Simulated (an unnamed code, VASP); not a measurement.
# BaTiO3: VASP beside the unnamed code

One calculation is typed for both programs; each brings its own data sets and cutoff. How far apart do they land?

Method: plane waves, with VASP 6.6.1 beside it; single point at PBEsol, DFT+U, in the unnamed code.

## Step 1: The structure

The structure is tetragonal, space group P4mm (No. 99). The conventional cell has a = 3.990 Å, b = 3.990 Å, c = 4.023 Å, α = 90.00°, β = 90.00°, γ = 90.00°. Nearest to Ba lie 12 O at 2.80 to 2.87 Å. Nearest to Ti lie 6 O at 1.84 to 2.18 Å. O has 2 Ti at 2.00 Å and 4 Ba at 2.80 to 2.87 Å nearest. O has 2 Ti at 1.84 to 2.18 Å and 4 Ba at 2.82 Å nearest. Farther neighbours and most contacts between anions are not listed.

Coordinates:

```
Ba Ti O
1.0
     3.99048    0.00000    0.00000
     0.00000    3.99048    0.00000
     0.00000    0.00000    4.02303
Ba Ti O
1 1 3
Direct
  0.00000 0.00000 0.00000
  0.50000 0.50000 0.52200
  0.00000 0.50000 0.48800
  0.50000 0.00000 0.48800
  0.50000 0.50000 0.97900
```

## Step 2: VASP: single point, PBEsol, DFT+U

With cell and atoms fixed, the geometry can't cause a difference; cores, projectors, grids and the points listed under the comparison can.

Lines of VASP's logs that name or quote its potential files are left out.

Input file INCAR:

```
SYSTEM = BaTiO3
PREC = Accurate
ENCUT = 520
EDIFF = 1E-05
NELM = 100
ISMEAR = 0
SIGMA = 0.05
LREAL = .FALSE.
ALGO = Normal
GGA = PS
NBANDS = 29
ISPIN = 2
MAGMOM = 0 1 0 0 0
LDAU = .TRUE.
LDAUTYPE = 2
LDAUL = -1 2 -1
LDAUU = 0 4 0
LDAUJ = 0 0 0
LDAUPRINT = 1
LASPH = .TRUE.
LMAXMIX = 4
LORBIT = 11
LWAVE = .FALSE.
LCHARG = .FALSE.
KPAR = 8
```

Input file POSCAR:

```
BaTiO3
1.0
    3.9904800000      0.0000000000      0.0000000000
    0.0000000000      3.9904800000      0.0000000000
    0.0000000000      0.0000000000      4.0230300000
Ba Ti O
1 1 3
Direct
    0.0000000000      0.0000000000      0.0000000000
    0.5000000000      0.5000000000      0.5220000000
    0.0000000000      0.5000000000      0.4880000000
    0.5000000000      0.0000000000      0.4880000000
    0.5000000000      0.5000000000      0.9790000000
```

Input file KPOINTS:

```
Automatic mesh
0
Gamma
6 6 6
0 0 0
```

PAW data sets: Ba_sv, Ti_sv and O (PBE family, release 64).

Run with:

```bash
$ mpirun -np 8 vasp_std
```

Numbers of over 12 decimals in the logs are rounded to 6 here.

Output:

```text
[banner, memory and clock lines left out]
running    8 mpi-ranks, on    1 nodes
 distrk:  each k-point on    1 cores,    8 groups
 distr:  one band on    1 cores,    1 groups

 POSCAR found type information on POSCAR BaTiO
 POSCAR found :  3 types and       5 ions
|                                                                             |
|           W    W    AA    RRRRR   N    N  II  N    N   GGGG   !!!           |
|           W    W   A  A   R    R  NN   N  II  NN   N  G    G  !!!           |
|           W    W  A    A  R    R  N N  N  II  N N  N  G       !!!           |
|           W WW W  AAAAAA  RRRRR   N  N N  II  N  N N  G  GGG   !            |
|           WW  WW  A    A  R   R   N   NN  II  N   NN  G    G                |
|           W    W  A    A  R    R  N    N  II  N    N   GGGG   !!!           |
|                                                                             |
|     For optimal performance we recommend to set                             |
|       NCORE = 2 up to number-of-cores-per-socket                            |
|     NCORE specifies how many cores store one orbital (NPAR=cpu/NCORE).      |
|     This setting can greatly improve the performance of VASP for DFT.       |
|     The default, NCORE=1 might be grossly inefficient on modern             |
|     multi-core architectures or massively parallel machines. Do your        |
|     Unfortunately you need to use the default for GW and RPA                |
|     calculations (for HF NCORE is supported but not extensively tested      |
|     yet).                                                                   |
|                                                                             |

|                                                                             |
|               ----> ADVICE to this user running VASP <----                  |
|                                                                             |
|     You enforced a specific xc type in the INCAR file but a different       |
|     [... a line on the potential file left out ...]
|     I HOPE YOU KNOW WHAT YOU ARE DOING!                                     |
|                                                                             |

 LDA part: xc-table for (Slater+PW92), standard interpolation
 POSCAR, INCAR and KPOINTS ok, starting setup
 FFT: planning ... GRIDC
 FFT: planning ... GRID_SOFT
 FFT: planning ... GRID
 WAVECAR not read
 entering main loop
       N       E                     dE             d eps       ncg     rms          rms(c)
DAV:   1     0.432933564434E+03    0.43293E+03   -0.20291E+04  4640   0.147E+03
DAV:   2    -0.538827299607E+01   -0.43832E+03   -0.41723E+03  5312   0.420E+02
DAV:   3    -0.480522383291E+02   -0.42664E+02   -0.42249E+02  6579   0.129E+02
DAV:   4    -0.500981874402E+02   -0.20459E+01   -0.20410E+01  6887   0.237E+01
DAV:   5    -0.501587703543E+02   -0.60583E-01   -0.60574E-01  6169   0.329E+00    0.241E+01
DAV:   6    -0.391606833807E+02    0.10998E+02   -0.46787E+01  6464   0.653E+01    0.920E+00
DAV:   7    -0.392958489688E+02   -0.13517E+00   -0.62772E+00  5778   0.150E+01    0.594E+00
DAV:   8    -0.392647390696E+02    0.31110E-01   -0.12236E+00  5756   0.961E+00    0.232E+00
DAV:   9    -0.392328495414E+02    0.31890E-01   -0.17827E-01  5470   0.413E+00    0.970E-01
DAV:  10    -0.392350406908E+02   -0.21911E-02   -0.56999E-02  5480   0.153E+00    0.718E-01
DAV:  11    -0.392305366346E+02    0.45041E-02   -0.15512E-02  5621   0.122E+00    0.991E-02
DAV:  12    -0.392305022754E+02    0.34359E-04   -0.11017E-03  5561   0.211E-01    0.491E-02
DAV:  13    -0.392304988864E+02    0.33890E-05   -0.83006E-05  5769   0.695E-02
   1 F= -.39230499E+02 E0= -.39230499E+02  d E =-.765860E-11  mag=     0.0001
```

Hardware: 8 MPI ranks of AMD EPYC 7R43 (Zen 3), shared host.

Parts of OUTCAR (step 2):

```text
ion  position               nearest neighbor table
   1  0.000  0.000  0.000-   3 2.80   4 2.80   3 2.80   4 2.80   5 2.82   5 2.82   5 2.82   5 2.82
                             3 2.87   4 2.87   4 2.87   3 2.87   2 3.41   2 3.41   2 3.41   2 3.41
   2  0.500  0.500  0.522-   5 1.84   4 2.00   3 2.00   4 2.00   3 2.00   5 2.18   1 3.41   1 3.41
                             1 3.41   1 3.41   1 3.52   1 3.52   1 3.52   1 3.52
   3  0.000  0.500  0.488-   2 2.00   2 2.00   1 2.80   1 2.80   1 2.87   1 2.87
   4  0.500  0.000  0.488-   2 2.00   2 2.00   1 2.80   1 2.80   1 2.87   1 2.87
   5  0.500  0.500  0.979-   2 1.84   2 2.18   1 2.82   1 2.82   1 2.82   1 2.82

  LATTYP: Found a simple tetragonal cell.
 ALAT       =     3.9904800000
 C/A-ratio  =     1.0081569135

 Subroutine GETGRP returns: Found  8 space group operations
 (whereof  8 operations were pure point group operations)

The static configuration has the point symmetry C_4v.

 Found     40 irreducible k-points:

   k-points           NKPTS =     40   k-points in BZ     NKDIM =     40   number of bands    NBANDS=     29

   dimension x,y,z NGX =    30 NGY =   30 NGZ =   30
   dimension x,y,z NGXF=    60 NGYF=   60 NGZF=   60

   ENCUT  =  520.0 eV  38.22 Ry    6.18 a.u.   7.42  7.42  7.48*2*pi/ulx,y,z

   NELECT =      40.0000    total number of electrons

 k-points in reciprocal lattice and weights: Automatic mesh
   0.00000000  0.00000000  0.00000000       0.005
   0.16666667  0.00000000  0.00000000       0.019
   0.33333333  0.00000000  0.00000000       0.019
   0.50000000  0.00000000  0.00000000       0.009
   0.16666667  0.16666667  0.00000000       0.019
   0.33333333  0.16666667  0.00000000       0.037
   0.50000000  0.16666667  0.00000000       0.019
   0.33333333  0.33333333  0.00000000       0.019
   0.50000000  0.33333333  0.00000000       0.019
[...]
0.50000000  0.33333333  0.50000000       0.019
   0.50000000  0.50000000  0.50000000       0.005

atom =   2  type =  2  l = 2

 onsite density matrix

spin component  1

  0.1029  0.0000 -0.0000 -0.0000  0.0000
  0.0000  0.1151 -0.0000  0.0000 -0.0000
 -0.0000 -0.0000  0.2533 -0.0000 -0.0000
 -0.0000  0.0000 -0.0000  0.1151  0.0000
  0.0000 -0.0000 -0.0000  0.0000  0.2343

spin component  2

  0.1028  0.0000 -0.0000  0.0000  0.0000
  0.0000  0.1151 -0.0000  0.0000 -0.0000
 -0.0000 -0.0000  0.2533  0.0000 -0.0000
  0.0000  0.0000  0.0000  0.1151 -0.0000
  0.0000 -0.0000 -0.0000 -0.0000  0.2343

 occupancies and eigenvectors

  o =  0.1028  v =  0.0000  0.0000  0.0000  0.0000  0.0000  1.0000  0.0000  0.0000  0.0000  0.0000      0.0000  0.0000  0.0000  0.0000  0.0000  0.0000  0.0000  0.0000  0.0000  0.0000
  o =  0.1029  v =  1.0000  0.0000  0.0000  0.0000  0.0000  0.0000  0.0000  0.0000  0.0000  0.0000      0.0000  0.0000  0.0000  0.0000  0.0000  0.0000  0.0000  0.0000  0.0000  0.0000
  o =  0.1151  v =  0.0000  0.0000  0.0000  0.0000  0.0000  0.0000  0.9996 -0.0000  0.0276  0.0000      0.0000  0.0000  0.0000  0.0000  0.0000  0.0000  0.0000  0.0000  0.0000  0.0000
  o =  0.1151  v =  0.0000  0.0000  0.0000  0.0000  0.0000  0.0000 -0.0276  0.0000  0.9996 -0.0000      0.0000  0.0000  0.0000  0.0000  0.0000  0.0000  0.0000  0.0000  0.0000  0.0000
  o =  0.1151  v =  0.0000  0.0037  0.0000  1.0000  0.0000  0.0000  0.0000  0.0000  0.0000  0.0000      0.0000  0.0000  0.0000  0.0000  0.0000  0.0000  0.0000  0.0000  0.0000  0.0000
  o =  0.1151  v =  0.0000  1.0000  0.0000 -0.0037 -0.0000  0.0000  0.0000  0.0000  0.0000  0.0000      0.0000  0.0000  0.0000  0.0000  0.0000  0.0000  0.0000  0.0000  0.0000  0.0000
  o =  0.2343  v =  0.0000  0.0000  0.0000  0.0000  0.0000  0.0000 -0.0000  0.0000 -0.0000  1.0000      0.0000  0.0000  0.0000  0.0000  0.0000  0.0000  0.0000  0.0000  0.0000  0.0000
  o =  0.2343  v =  0.0000  0.0000 -0.0000 -0.0000  1.0000  0.0000  0.0000  0.0000  0.0000  0.0000      0.0000  0.0000  0.0000  0.0000  0.0000  0.0000  0.0000  0.0000  0.0000  0.0000
  o =  0.2533  v =  0.0000  0.0000  0.0000  0.0000  0.0000  0.0000  0.0000  1.0000 -0.0000 -0.0000      0.0000  0.0000  0.0000  0.0000  0.0000  0.0000  0.0000  0.0000  0.0000  0.0000
  o =  0.2533  v =  0.0000 -0.0000  1.0000 -0.0000  0.0000  0.0000  0.0000  0.0000  0.0000  0.0000      0.0000  0.0000  0.0000  0.0000  0.0000  0.0000  0.0000  0.0000  0.0000  0.0000

 average (electrostatic) potential at core
       1 -32.6393       2 -77.5963       3 -69.4341       4 -69.4341       5 -69.6633

 E-fermi :   4.1177

 spin component 1
 k-point     1 :       0.0000    0.0000    0.0000
  band No.  band energies     occupation
    ...
     16       2.5093      1.00000
     17       2.7030      1.00000
     18       3.4347      1.00000
     19       3.5203      1.00000
     20       3.5203      1.00000
     21       6.1482      0.00000
     22       6.4337      0.00000
     23       6.4337      0.00000
     24       8.0574      0.00000
     25       8.1698      0.00000
    ...

 k-point     2 :       0.1667    0.0000    0.0000
  band No.  band energies     occupation
    ...
     16       2.3137      1.00000
     17       2.5318      1.00000
     18       2.9627      1.00000
     19       3.2916      1.00000
     20       3.3752      1.00000
     21       6.4551      0.00000
     22       6.6666      0.00000
     23       6.7099      0.00000
     24       8.1405      0.00000
     25       8.7366      0.00000
    ...

 k-point     3 :       0.3333    0.0000    0.0000
  band No.  band energies     occupation
    ...
     16       2.1294      1.00000
     17       2.1304      1.00000
     18       2.3483      1.00000
     19       2.9211      1.00000
     20       3.0379      1.00000
     21       6.5575      0.00000
     22       7.4775      0.00000
     23       7.5000      0.00000
     24       8.1372      0.00000
     25       9.5162      0.00000
    ...

 k-point     4 :       0.5000    0.0000    0.0000
  band No.  band energies     occupation
    ...
     16       1.8757      1.00000
     17       2.1227      1.00000
     18       2.2377      1.00000
     19       2.7402      1.00000
     20       2.8773      1.00000
     21       6.6091      0.00000
     22       7.8850      0.00000
     23       7.9180      0.00000
     24       8.1091      0.00000
     25       9.7674      0.00000
    ...

 k-point     5 :       0.1667    0.1667    0.0000
  band No.  band energies     occupation
    ...
     16       2.0830      1.00000
     17       2.3557      1.00000
     18       2.6681      1.00000
     19       3.2543      1.00000
     20       3.3607      1.00000
     21       6.6405      0.00000
     22       6.8230      0.00000
     23       6.9291      0.00000
     24       8.4613      0.00000
     25       9.1093      0.00000
    ...

 k-point     6 :       0.3333    0.1667    0.0000
  band No.  band energies     occupation
    ...
     16       1.7479      1.00000
     17       2.0312      1.00000
     18       2.5354      1.00000
     19       2.9398      1.00000
     20       3.1850      1.00000
     21       6.7872      0.00000
     22       7.5001      0.00000
     23       7.5738      0.00000
     24       8.5120      0.00000
     25       9.9102      0.00000
    ...

  Total        0.6917772      0.6917772      1.9485299      0.0000000      0.0000000      0.0000000
  in kB       17.3010827     17.3010827     48.7319868      0.0000000      0.0000000      0.0000000
  external PRESSURE =      27.7780507 kB  Pullay stress =       0.0000000 kB

  energy-cutoff  :      520.00
  volume of cell :       64.06
      direct lattice vectors                 reciprocal lattice vectors
     3.990480000  0.000000000  0.000000000     0.250596419  0.000000000  0.000000000
     0.000000000  3.990480000  0.000000000     0.000000000  0.250596419  0.000000000
     0.000000000  0.000000000  4.023030000     0.000000000  0.000000000  0.248568865

 POSITION                                       TOTAL-FORCE (eV/Angst)
 -----------------------------------------------------------------------------------
      0.00000      0.00000      0.00000        -0.000000     -0.000000      0.157257
      1.99524      1.99524      2.10002        -0.000000      0.000000     -1.024415
      0.00000      1.99524      1.96324        -0.000000     -0.000000      0.049474
      1.99524      0.00000      1.96324         0.000000     -0.000000      0.049474
      1.99524      1.99524      3.93855        -0.000000      0.000000      0.768210
 -----------------------------------------------------------------------------------
    total drift:                                0.000000      0.000000     -0.000796

  FREE ENERGIE OF THE ION-ELECTRON SYSTEM (eV)
  ---------------------------------------------------
  free  energy   TOTEN  =       -39.2304988864 eV

  energy  without entropy=      -39.2304988864  energy(sigma->0) =      -39.23049889

 total charge
# of ion       s       p       d       tot
------------------------------------------
    1        2.004   5.634   0.343   7.982
    2        2.230   6.297   1.612  10.140
    3        1.557   3.468   0.000   5.024
    4        1.557   3.468   0.000   5.024
    5        1.562   3.472   0.000   5.034
--------------------------------------------------
tot          8.910  22.339   1.956  33.204

 magnetization (x)
# of ion       s       p       d       tot
------------------------------------------
    1       -0.000   0.000   0.000  -0.000
    2       -0.000  -0.000  -0.000  -0.000
    3       -0.000  -0.000   0.000  -0.000
    4       -0.000  -0.000   0.000  -0.000
    5       -0.000  -0.000   0.000  -0.000
--------------------------------------------------
tot         -0.000  -0.000  -0.000  -0.000

[... 6 further parts left out ...]
```

Harder data sets than Ba_sv exist (the GW ones), and pressures, volumes and forces can shift noticeably with them.

(Part 1 of 2 ends here.)

[Lines on the potential files, build, host, timing and source positions are cut from VASP's logs without a mark.]

[Logs are printed without paths, hosts, clocks, repeated set-up lines and the standing remarks that a program may print on its own settings, such as how far it seeks lower states.]

[Hosts, paths, dates, database ids (printed as entryN), source tags and the programs' standing remarks are cut or masked in the printed files.]
